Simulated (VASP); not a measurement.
# SnO: electron-phonon matrix elements along a path, 4 variants

SnO, P4/nmm (no. 129), 4 atoms in the cell. LDA, electron-phonon matrix elements; PAW potentials Sn_d, O (LDA set).

| Variation | Matrix elements (ELPH_DECOMPOSE) | Coupling from Gamma to X, over all modes and the final bands (meV) | Coupling from Gamma to M, over all modes and the final bands (meV) | Coupling from Gamma to A, over all modes and the final bands (meV) | Final bands summed | Time (s) |
|---|---|---|---|---|---|---|
| highest valence state at Gamma | VDPR | 459 | 583 | 575 | 20 | 3375 |
| lowest conduction state at Gamma | VDPR | 286 | 165 | 136 | 4 | 3376 |
| highest valence state at Gamma, pseudo matrix elements | VDQ | 612 | 745 | 704 | 20 | 3375 |
| lowest conduction state at Gamma, pseudo matrix elements | VDQ | 241 | 151 | 135 | 4 | 3376 |

Limits: Runs without spin-orbit coupling miss its shifts and splittings of the bands, which are large with heavy elements; the force constants come from a small supercell; values that sum over different numbers of final bands can't be compared.

## Input of the first row

INCAR.step1:
```
PREC = Accurate ; ENCUT = 520
EDIFF = 1E-8 ; LREAL = F
LASPH = T ; LWAVE = F
LCHARG = F ; ALGO = Normal
NELM = 100 ; ISMEAR = 0
SIGMA = 0.01 ; EFERMI = MIDGAP
GGA = CA ; IBRION = 2
ISIF = 3 ; NSW = 60
EDIFFG = -0.001
```

INCAR.step2, as INCAR.step1 but for:
```
- IBRION = 2
- ISIF = 3
- NSW = 60
- EDIFFG = -0.001
+ LEPSILON = T
```

INCAR.step3:
```
PREC = Accurate ; ENCUT = 520
EDIFF = 1E-7 ; LREAL = F
LASPH = T ; LWAVE = F
LCHARG = F ; ALGO = Normal
NELM = 100 ; ISMEAR = 0
SIGMA = 0.01 ; EFERMI = MIDGAP
GGA = CA ; IBRION = 6
NFREE = 2 ; POTIM = 0.015
NSW = 1 ; ELPH_POT_GENERATE = T
ELPH_POT_LATTICE = 3.7685392654 0.0000000000 0.0000000000 0.0000000000 3.7685392654 0.0000000000 0.0000000000 0.0000000000 4.6399007460 ; PHON_DIELECTRIC = 9.03621 0.00000 0.00000 0.00000 9.03621 0.00000 0.00000 0.00000 7.32762
PHON_BORN_CHARGES = 3.22236 0.00000 0.00000 0.00000 3.22236 0.00000 0.00000 0.00000 3.04909 3.22236 0.00000 0.00000 0.00000 3.22236 0.00000 0.00000 0.00000 3.04909 -3.22236 0.00000 0.00000 0.00000 -3.22236 0.00000 0.00000 0.00000 -3.04909 -3.22236 0.00000 0.00000 0.00000 -3.22236 0.00000 0.00000 0.00000 -3.04909 ; KPAR = 2
```

INCAR.step4:
```
PREC = Accurate ; ENCUT = 520
EDIFF = 1E-8 ; LREAL = F
LASPH = T ; LWAVE = F
LCHARG = F ; ALGO = Normal
NELM = 100 ; ISMEAR = 0
SIGMA = 0.01 ; EFERMI = MIDGAP
GGA = CA ; ELPH_RUN = T
ELPH_DRIVER = MELS ; ELPH_DECOMPOSE = VDPR
ELPH_SELFEN_IKPT = 1 ; ELPH_SELFEN_BAND_START = 1
ELPH_SELFEN_BAND_STOP = 20 ; ELPH_NBANDS = 20
ELPH_IGNORE_IMAG_PHONONS = T
```

KPOINTS.step1:
```
k-points
0
Gamma
  8 8 6
```

KPOINTS.step2:
```
k-points
0
Gamma
  9 9 7
```

KPOINTS.step3:
```
Automatic mesh
0
Gamma
  2 2 2
  0 0 0
```

KPOINTS.step4:
```
k-points
0
Gamma
  5 5 4
```

KPOINTS_ELPH:
```
path GXMGZRAZ,XR,MA
11
line-mode
reciprocal
 0.0000000000  0.0000000000  0.0000000000  G
 0.0000000000  0.5000000000  0.0000000000  X

 0.0000000000  0.5000000000  0.0000000000  X
 0.5000000000  0.5000000000  0.0000000000  M

 0.5000000000  0.5000000000  0.0000000000  M
 0.0000000000  0.0000000000  0.0000000000  G

 0.0000000000  0.0000000000  0.0000000000  G
[... 7 lines left out ...]

 0.5000000000  0.5000000000  0.5000000000  A
 0.0000000000  0.0000000000  0.5000000000  Z

 0.0000000000  0.5000000000  0.0000000000  X
 0.0000000000  0.5000000000  0.5000000000  R

 0.5000000000  0.5000000000  0.0000000000  M
 0.5000000000  0.5000000000  0.5000000000  A
```

POSCAR.step1:
```
SnO
1.0
    3.8136952200      0.0000000000      0.0000000000
    0.0000000000      3.8136952200      0.0000000000
    0.0000000000      0.0000000000      4.8869133000
Sn O
2 2
Direct
    0.5000000000      0.0000000000      0.7646261400
    0.0000000000      0.5000000000      0.2353738600
    0.0000000000      0.0000000000      0.0000000000
    0.5000000000      0.5000000000      0.0000000000
```

POSCAR.step2:
```
Sn O
 1.0000000000000000
     3.7685392653639420    0.0000000000000000    0.0000000000000000
     0.0000000000000000    3.7685392653639420    0.0000000000000000
     0.0000000000000000   -0.0000000000000000    4.6399007460332555
 Sn  O
   2   2
Direct
  0.5000000000000000  0.0000000000000000  0.7523624356720018
  0.0000000000000000  0.5000000000000000  0.2476375643279980
  0.0000000000000000  0.0000000000000000  0.0000000000000000
  0.5000000000000000  0.5000000000000000  0.0000000000000000
```

POSCAR.step3:
```
Sn O
 1.0000000000000000
     7.5370785307278840    0.0000000000000000    0.0000000000000000
     0.0000000000000000    7.5370785307278840    0.0000000000000000
     0.0000000000000000    0.0000000000000000    9.2798014920665111
 Sn  O
  16  16
Direct
  0.2500000000000000  0.0000000000000000  0.3761812178360009
  0.2500000000000000  0.0000000000000000  0.8761812178360009
  0.2500000000000000  0.5000000000000000  0.3761812178360009
  0.2500000000000000  0.5000000000000000  0.8761812178360009
  0.7500000000000001  0.0000000000000000  0.3761812178360009
  0.7500000000000001  0.0000000000000000  0.8761812178360009
  0.7500000000000001  0.5000000000000000  0.3761812178360009
  0.7500000000000001  0.5000000000000000  0.8761812178360009
  0.0000000000000000  0.2500000000000000  0.1238187821639990
  0.0000000000000000  0.2500000000000000  0.6238187821639990
  0.0000000000000000  0.7500000000000001  0.1238187821639990
  0.0000000000000000  0.7500000000000001  0.6238187821639990
  0.5000000000000000  0.2500000000000000  0.1238187821639990
  0.5000000000000000  0.2500000000000000  0.6238187821639990
  0.5000000000000000  0.7500000000000001  0.1238187821639990
  0.5000000000000000  0.7500000000000001  0.6238187821639990
  0.0000000000000000  0.0000000000000000  0.0000000000000000
  0.0000000000000000  0.0000000000000000  0.4999999999999999
  0.0000000000000000  0.5000000000000000  0.0000000000000000
  0.0000000000000000  0.5000000000000000  0.4999999999999999
  0.5000000000000000  0.0000000000000000  0.0000000000000000
  0.5000000000000000  0.0000000000000000  0.4999999999999999
  0.5000000000000000  0.5000000000000000  0.0000000000000000
  0.5000000000000000  0.5000000000000000  0.4999999999999999
  0.2500000000000000  0.2500000000000000  0.0000000000000000
  0.2500000000000000  0.2500000000000000  0.4999999999999999
  0.2500000000000000  0.7500000000000001  0.0000000000000000
  0.2500000000000000  0.7500000000000001  0.4999999999999999
  0.7500000000000001  0.2500000000000000  0.0000000000000000
  0.7500000000000001  0.2500000000000000  0.4999999999999999
  0.7500000000000001  0.7500000000000001  0.0000000000000000
  0.7500000000000001  0.7500000000000001  0.4999999999999999
```

Commands (each step's output is kept before the next begins):
```
cat potpaw_LDA.64/Sn_d/POTCAR potpaw_LDA.64/O/POTCAR > POTCAR
cp INCAR.step1 INCAR
cp KPOINTS.step1 KPOINTS
cp POSCAR.step1 POSCAR
mpirun -np 4 vasp_std > vasp.out
cp CONTCAR POSCAR
cp INCAR.step2 INCAR
cp KPOINTS.step2 KPOINTS
cp POSCAR.step2 POSCAR
mpirun -np 4 vasp_std > vasp.out
cp INCAR.step3 INCAR
cp KPOINTS.step3 KPOINTS
cp POSCAR.step3 POSCAR
mpirun -np 4 vasp_std > vasp.out
cp CONTCAR_ELPH POSCAR
cp INCAR.step4 INCAR
cp KPOINTS.step4 KPOINTS
mpirun -np 4 vasp_std > vasp.out
```

Changes of the last row against the first:
```
(step 4)
- ELPH_DECOMPOSE = VDPR
- ELPH_SELFEN_BAND_STOP = 20
- ELPH_NBANDS = 20
+ ELPH_DECOMPOSE = VDQ
+ ELPH_SELFEN_BAND_STOP = 24
+ ELPH_NBANDS = 24
```

VASP 6.6.1 took 3375 s on 4 cores (AMD EPYC 9R45 (Zen 5)), a shared host.
